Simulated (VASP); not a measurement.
# InAg (Pm-3m) in VASP: further runs

Runs on InAg. Level: r2SCAN. Tasks: single point.

All numbers are computed with VASP 6.6.1; they aren't measurements. Logs are shortened: lines on timing, memory, paths and dates and some standing lists are left out, and cuts for length are marked.

## (1) The cell of the first run

Symmetry: Pm-3m, No. 221, cubic system. The conventional cell has a = 3.465 Å, b = 3.465 Å, c = 3.465 Å, α = 90.00°, β = 90.00°, γ = 90.00°. Within 4.0 Å of In (site symmetry m-3m) lie 8 Ag at 3.00 Å and 6 In at 3.46 Å. Within 4.0 Å of Ag (site symmetry m-3m) lie 8 In at 3.00 Å and 6 Ag at 3.46 Å.

## (2) Single point, r2SCAN

Contents of POSCAR:

```
InAg
1.0
    3.4647886600      0.0000000000      0.0000000000
    0.0000000000      3.4647886600      0.0000000000
    0.0000000000      0.0000000000      3.4647886600
In Ag
1 1
Direct
    0.5000000000      0.5000000000      0.5000000000
    0.0000000000      0.0000000000      0.0000000000
```

Contents of INCAR.step1:

```
PREC     = Accurate       # precision mode
ENCUT    = 550            # plane-wave cutoff, eV
ISMEAR   = 1              # smearing method
SIGMA    = 0.2            # smearing width, eV
LREAL    = F              # projectors in reciprocal space
LASPH    = T              # aspherical terms in the spheres
NELM     = 120            # most SCF steps
NBANDS   = 19             # bands
GGA      = PE             # functional
ALGO     = Normal         # electronic algorithm
EDIFF    = 1E-5           # SCF threshold, eV
LWAVE    = T              # write WAVECAR
LCHARG   = F              # write CHGCAR
GGA_COMPAT= F
```

Contents of INCAR.step2:

```
PREC     = Accurate       # precision mode
ENCUT    = 550            # plane-wave cutoff, eV
EDIFF    = 1E-6           # SCF threshold, eV
ISMEAR   = 1              # smearing method
SIGMA    = 0.2            # smearing width, eV
LREAL    = F              # projectors in reciprocal space
LASPH    = T              # aspherical terms in the spheres
NELM     = 120            # most SCF steps
ALGO     = Normal         # electronic algorithm
ISIF     = 2              # what is computed and relaxed
LWAVE    = F              # write WAVECAR
LCHARG   = F              # write CHGCAR
METAGGA  = R2SCAN         # meta-GGA
LMIXTAU  = T            
NBANDS   = 19             # bands
ISTART   = 1            
GGA_COMPAT= F
```

Contents of KPOINTS:

```
regular mesh
0
Gamma
  3 3 3
```

Potentials or basis: VASP PAW PBE potentials, release 64 (In_d, Ag).

Launch:

```sh
> cat potpaw_PBE.64/In_d/POTCAR potpaw_PBE.64/Ag/POTCAR > POTCAR
> cp INCAR.step1 INCAR
> mpirun -np 1 vasp_std > vasp.out
> cp INCAR.step2 INCAR
> mpirun -np 1 vasp_std > vasp.out
```

OUTCAR:

```text
PREC = Accurate
   ENCUT = 550
   EDIFF = 1E-6
   ISMEAR = 1
   LREAL = F
   LASPH = T
   NELM = 120
   ISIF = 2
   METAGGA = R2SCAN
   ISTART = 1

 ion  position               nearest neighbor table
   1  0.500  0.500  0.500-   2 3.00   2 3.00   2 3.00   2 3.00   2 3.00   2 3.00   2 3.00   2 3.00

   2  0.000  0.000  0.000-   1 3.00   1 3.00   1 3.00   1 3.00   1 3.00   1 3.00   1 3.00   1 3.00

  LATTYP: Found a simple cubic cell.
 ALAT       =     3.4647886600

  Lattice vectors:

 A1 = (   3.4647886600,   0.0000000000,   0.0000000000)
 A2 = (   0.0000000000,   3.4647886600,   0.0000000000)
 A3 = (   0.0000000000,   0.0000000000,   3.4647886600)

Analysis of symmetry for initial positions (statically):
=====================================================================
 Subroutine PRICEL returns:
 Original cell was already a primitive cell.

 Routine SETGRP: Setting up the symmetry group for a
 simple cubic supercell.

 Subroutine GETGRP returns: Found 48 space group operations
 (whereof 48 operations were pure point group operations)
 out of a pool of 48 trial point group operations.

The static configuration has the point symmetry O_h .

Analysis of symmetry for dynamics (positions and initial velocities):
=====================================================================
 Subroutine PRICEL returns:
 Original cell was already a primitive cell.

 Routine SETGRP: Setting up the symmetry group for a
 simple cubic supercell.

 Subroutine GETGRP returns: Found 48 space group operations
 (whereof 48 operations were pure point group operations)
 out of a pool of 48 trial point group operations.

The dynamic configuration has the point symmetry O_h .

 Subroutine INISYM returns: Found 48 space group operations
 (whereof 48 operations are pure point group operations),
 and found     1 'primitive' translations

----------------------------------------------------------------------------------------

                                     Primitive cell

  volume of cell :      41.5940

  direct lattice vectors                    reciprocal lattice vectors
     3.464788660  0.000000000  0.000000000     0.288617892  0.000000000  0.000000000
     0.000000000  3.464788660  0.000000000     0.000000000  0.288617892  0.000000000
     0.000000000  0.000000000  3.464788660     0.000000000  0.000000000  0.288617892

  length of vectors
     3.464788660  3.464788660  3.464788660     0.288617892  0.288617892  0.288617892

  position of ions in fractional coordinates (direct lattice)
     0.500000000  0.500000000  0.500000000
     0.000000000  0.000000000  0.000000000

  ion indices of the primitive-cell ions
   primitive index   ion index
                 1           1
                 2           2

----------------------------------------------------------------------------------------

 KPOINTS: regular mesh

Automatic generation of k-mesh.
 Grid dimensions read from file:
 generate k-points for:    3    3    3

 Generating k-lattice:

  Cartesian coordinates                     Fractional coordinates (reciprocal lattice)
     0.096205964  0.000000000  0.000000000     0.333333333  0.000000000  0.000000000
     0.000000000  0.096205964  0.000000000     0.000000000  0.333333333  0.000000000
     0.000000000  0.000000000  0.096205964     0.000000000  0.000000000  0.333333333

  Length of vectors
     0.096205964  0.096205964  0.096205964

  Shift w.r.t. Gamma in fractional coordinates (k-lattice)
     0.000000000  0.000000000  0.000000000

 Subroutine IBZKPT returns following result:
 ===========================================

 Found      4 irreducible k-points:

 Following reciprocal coordinates:
            Coordinates               Weight
  0.000000  0.000000  0.000000      1.000000
  0.333333  0.000000  0.000000      6.000000
  0.333333  0.333333  0.000000     12.000000
  0.333333  0.333333  0.333333      8.000000
   k-points           NKPTS =      4   k-points in BZ     NKDIM =      4   number of bands    NBANDS=     19
   number of dos      NEDOS =    301   number of ions     NIONS =      2
   total plane-waves  NPLWV =  21952
   dimension x,y,z NGX =    28 NGY =   28 NGZ =   28
   dimension x,y,z NGXF=    56 NGYF=   56 NGZF=   56
   ions per type =               1   1
   NGX,Y,Z   is equivalent  to a cutoff of  13.43, 13.43, 13.43 a.u.
   NGXF,Y,Z  is equivalent  to a cutoff of  26.87, 26.87, 26.87 a.u.
 SYSTEM =  unknown system
   PREC   = accura    normal or accurate (medium, high low for compatibility)
   ISTART =      1    job   : 0-new  1-cont  2-samecut
   ICHARG =      0    charge: 1-file 2-atom 10-const
   ISPIN  =      1    spin polarized calculation?
   LNONCOLLINEAR =      F non collinear calculations
   LSORBIT =      F    spin-orbit coupling
   LASPH  =      T    aspherical Exc in radial PAW
   ENCUT  =  550.0 eV  40.42 Ry    6.36 a.u.   6.63  6.63  6.63*2*pi/ulx,y,z
   NELM   =    120;   NELMIN=  2; NELMDL=  0     # of ELM steps
   EDIFF  = 0.1E-05   stopping-criterion for ELM
   LREAL  =      F    real-space projection
   EDIFFG = 0.1E-04   stopping-criterion for IOM
   NSW    =      0    number of steps for IOM
   IBRION =     -1    ionic relax: 0-MD 1-quasi-New 2-CG
   NFREE  =      0    steps in history (QN), initial steepest desc. (CG)
   ISIF   =      2    stress and relaxation
   ISYM   =      2    0-nonsym 1-usesym 2-fastsym
   POTIM  = 0.5000    time-step for ionic-motion
   TEBEG  =    0.0;   TEEND  =   0.0 temperature during run
   PSTRESS=    0.0 pullay stress
   NELECT =      24.0000    total number of electrons
   NUPDOWN=      -1.0000    fix difference up-down
   EMIN   =  10.00;   EMAX   =-10.00  energy-range for DOS
   EFERMI =   0.00;   METHOD = LEGACY
   ISMEAR =     1;   SIGMA  =   0.20  broadening in eV -4-tet -1-fermi 0-gaus
   EFERMI_NEDOS =   21; number of points for ismear=-14 and -15
   IALGO  =     38    algorithm
   IMIX   =      4    mixing-type and parameters
     AMIX     =   0.40;   BMIX     =  1.00
     AMIX_MAG =   1.60;   BMIX_MAG =  1.00
  volume/ion in A,a.u.               =      20.80       140.34
  Fermi-wavevector in a.u.,A,eV,Ry     =   1.362914  2.575534 25.273297  1.857535
  Thomas-Fermi vector in A             =   2.489362
   LORBIT       =      0    0 simple, 1 ext, 2 COOP (PROOUT), +10 PAW based schemes
   METAGGA = R2SCAN    functional components
   LHFCALC =     F    Hartree Fock is set to
   AEXX    =    0.0000 exact exchange contribution
   IVDW    =     0    specifies the selected vdW correction
   LEPSILON=     F    determine dielectric tensor
   LRPA    =     F    only Hartree local field effects (RPA)
 non-spin polarized calculation
 Methfessel and Paxton  Order N= 1 SIGMA  =   0.20
  energy-cutoff  :      550.00
  volume of cell :       41.59
 maximum number of plane-waves:      1223
 NGX is ok and might be reduce to    28
   NGX = 13   NGY = 13   NGZ = 13

 number of electron      24.0000007 magnetization

 Free energy of the ion-electron system (eV)
  ---------------------------------------------------
  ext. energy  EPLUGINS =         0.00000000
  ---------------------------------------------------
  free energy    TOTEN  =       -43.32990652 eV

  energy without entropy =      -43.31168969  energy(sigma->0) =      -43.32383424

 E-fermi :   8.4096     XC(G=0): -12.1164

 val. band max:        8.3472794799   @ k =   0.3333   0.3333   0.0000
 cond. band min:       8.9642504712   @ k =   0.3333   0.3333   0.3333
 fundamental gap:      0.6169709912
 Fermi energy:         8.4096463585

 k-point     1 :       0.0000    0.0000    0.0000
  band No.  band energies     occupation
      1      -6.9636      2.00000
      2      -6.9636      2.00000
      3      -6.7073      2.00000
      4      -6.7073      2.00000
      5      -6.7073      2.00000
      6      -1.3380      2.00000
[... 11 lines left out ...]
     18      24.2444      0.00000
     19      24.2444      0.00000

 k-point     2 :       0.3333    0.0000    0.0000
  band No.  band energies     occupation
      1      -6.9393      2.00000
      2      -6.7873      2.00000
      3      -6.7628      2.00000
      4      -6.7628      2.00000
      5      -6.6927      2.00000
      6       0.2195      2.00000
[... 11 lines left out ...]
     18      19.9450      0.00000
     19      20.3483      0.00000

 k-point     3 :       0.3333    0.3333    0.0000
  band No.  band energies     occupation
      1      -6.8677      2.00000
      2      -6.8582      2.00000
      3      -6.7730      2.00000
      4      -6.7616      2.00000
      5      -6.6694      2.00000
      6       1.2364      2.00000
[... 11 lines left out ...]
     18      20.0540      0.00000
     19      23.3740      0.00000

 k-point     4 :       0.3333    0.3333    0.3333
  band No.  band energies     occupation
      1      -6.8607      2.00000
      2      -6.8421      2.00000
      3      -6.8421      2.00000
      4      -6.6627      2.00000
      5      -6.6627      2.00000
      6       1.7935      2.00000
[... 11 lines left out ...]
     18      18.8113      0.00000
     19      26.2475      0.00000

------------------------ aborting loop because EDIFF is reached ----------------------------------------

  FORCE on cell =-STRESS in cart. coord.  units (eV):
  Direction    XX          YY          ZZ          XY          YZ          ZX
  --------------------------------------------------------------------------------------
  -------------------------------------------------------------------------------------
  Total        0.1238438      0.1238438      0.1238438     -0.0000000      0.0000000      0.0000000
  in kB        4.7703967      4.7703967      4.7703967     -0.0000000      0.0000000      0.0000000
  external PRESSURE =       4.7703967 kB  Pullay stress =       0.0000000 kB

 VOLUME and BASIS-vectors are now :
 -----------------------------------------------------------------------------
  energy-cutoff  :      550.00
  volume of cell :       41.59
      direct lattice vectors                 reciprocal lattice vectors
     3.464788660  0.000000000  0.000000000     0.288617892  0.000000000  0.000000000
     0.000000000  3.464788660  0.000000000     0.000000000  0.288617892  0.000000000
     0.000000000  0.000000000  3.464788660     0.000000000  0.000000000  0.288617892

 POSITION                                       TOTAL-FORCE (eV/Angst)
 -----------------------------------------------------------------------------------
      1.73239      1.73239      1.73239         0.000000      0.000000      0.000000
      0.00000      0.00000      0.00000         0.000000      0.000000      0.000000
 -----------------------------------------------------------------------------------
    total drift:                                0.000000      0.000000      0.000000

  FREE ENERGIE OF THE ION-ELECTRON SYSTEM (eV)
  ---------------------------------------------------
  free  energy   TOTEN  =       -43.3299065217 eV

  energy  without entropy=      -43.3116896863  energy(sigma->0) =      -43.32383424
```

Wall time 44 s (1 thread of Intel Xeon 8259CL, shared host); peak memory 0.16 GiB.

What came out:

```
Free energy            : -43.3299 eV
Pressure               : 0.5 GPa
Band gap on the k mesh : zero (band 12 reaches 11.87 eV, above the bottom of band 13 at 8.35 eV)
```

Caveat: the k points lie up to 0.60 Å⁻¹ apart; the PAW data sets were made with another functional, which shifts forces and pressure a little; spin-orbit coupling is left out, which moves the levels of the heavy elements.

## (3) Single point, r2SCAN

POSCAR is that of step 2.

Contents of INCAR.step1:

```
SYSTEM = InAg
  PREC = Accurate
  ENCUT = 550
  ISMEAR = 1
  SIGMA = 0.2
  LREAL = .False.
  LASPH = .True.
  NELM = 120
  NBANDS = 19
  GGA = PE
  ALGO = Normal
  EDIFF = 1E-5
  LWAVE = .True.
  LCHARG = .False.
  GGA_COMPAT = .False.
```

Contents of INCAR.step2:

```
SYSTEM = InAg
  PREC = Accurate
  ENCUT = 550
  EDIFF = 1E-6
  ISMEAR = 1
  SIGMA = 0.2
  LREAL = .False.
  LASPH = .True.
  NELM = 120
  ALGO = Normal
  ISIF = 2
  LWAVE = .False.
  LCHARG = .False.
  METAGGA = R2SCAN
  LMIXTAU = .True.
  NBANDS = 19
  ISTART = 1
  GGA_COMPAT = .False.
```

Contents of KPOINTS:

```
Automatic mesh
0
Gamma
  4 4 4
  0 0 0
```

Potentials or basis: VASP PAW PBE potentials, release 64 (In_d, Ag).

Launch:

```sh
> cat potpaw_PBE.64/In_d/POTCAR potpaw_PBE.64/Ag/POTCAR > POTCAR
> cp INCAR.step1 INCAR
> mpirun -np 1 vasp_std > vasp.out
> cp INCAR.step2 INCAR
> mpirun -np 1 vasp_std > vasp.out
```

It took 79 s on 1 thread of Intel Xeon 8259CL, shared host; peak memory 0.16 GiB.

The run converged. Its results:

```
Free energy            : -43.6945 eV
Pressure               : -1.7 GPa
Band gap on the k mesh : zero (band 12 reaches 11.89 eV, above the bottom of band 13 at 7.29 eV)
```

Levels at points of the mesh, in eV from the Fermi level:
```
           k point  band 8  band 9  band 10  band 11  band 12  band 13  band 14  band 15  band 16  band 17
(0.00, 0.00, 0.00)   -6.03   -5.20    -5.20    -5.20     3.12     3.12     3.12     6.46     8.30     8.30
(0.50, 0.00, 0.00)   -6.00   -5.69    -5.69    -5.23    -3.94     7.32     7.32     8.76     8.76     8.84
(0.50, 0.50, 0.00)   -5.42   -5.42    -4.88    -2.85    -2.85    -1.48     0.18     8.04    10.32    10.32
(0.50, 0.50, 0.50)   -6.48   -4.86    -4.86    -1.25     2.04     2.04     2.04     2.50     2.50     2.50
```

Caveat: the k points lie up to 0.45 Å⁻¹ apart; the PAW data sets were made with another functional, which shifts forces and pressure a little; spin-orbit coupling is left out, which moves the levels of the heavy elements.

## (4) Single point, r2SCAN

POSCAR is that of step 3.

Contents of INCAR.step1:

```
SYSTEM = InAg
PREC = Accurate
ENCUT = 550
ISMEAR = 1
SIGMA = 0.2
LREAL = .FALSE.
LASPH = .TRUE.
NELM = 120
NBANDS = 19
GGA = PE
ALGO = Normal
EDIFF = 1E-5
LWAVE = .TRUE.
LCHARG = .FALSE.
GGA_COMPAT = .FALSE.
```

Contents of INCAR.step2:

```
SYSTEM = InAg
PREC = Accurate
ENCUT = 550
EDIFF = 1E-6
ISMEAR = 1
SIGMA = 0.2
LREAL = .FALSE.
LASPH = .TRUE.
NELM = 120
ALGO = Normal
ISIF = 2
LWAVE = .FALSE.
LCHARG = .TRUE.
METAGGA = R2SCAN
LMIXTAU = .TRUE.
LELF = .TRUE.
LVHAR = .TRUE.
NBANDS = 19
ISTART = 1
GGA_COMPAT = .FALSE.
```

Contents of KPOINTS:

```
Automatic mesh
0
G
  5 5 5
  0 0 0
```

Launch:

```sh
> cat potpaw_PBE.64/In_d/POTCAR potpaw_PBE.64/Ag/POTCAR > POTCAR
> cp INCAR.step1 INCAR
> mpirun -np 1 vasp_std > vasp.out
> cp INCAR.step2 INCAR
> mpirun -np 1 vasp_std > vasp.out
```

Wall time 84 s (1 thread of Intel Xeon 8259CL, shared host); peak memory 0.16 GiB.

It converged, with:

- Free energy: -43.8607 eV
- Pressure: 1.0 GPa
- Band gap on the k mesh: zero (band 12 reaches 11.91 eV, above the bottom of band 13 at 8.07 eV)

Levels at points of the mesh, in eV from the Fermi level:
| k point | band 7 | band 8 | band 9 | band 10 | band 11 | band 12 | band 13 | band 14 | band 15 | band 16 |
| --- | --- | --- | --- | --- | --- | --- | --- | --- | --- | --- |
| (0.00, 0.00, 0.00) | -5.51 | -5.51 | -4.67 | -4.67 | -4.67 | 3.53 | 3.53 | 3.53 | 6.82 | 8.73 |

Caveat: the k points lie up to 0.36 Å⁻¹ apart; the PAW data sets were made with another functional, which shifts forces and pressure a little; spin-orbit coupling is left out, which moves the levels of the heavy elements.

[end of part 1 of 2]
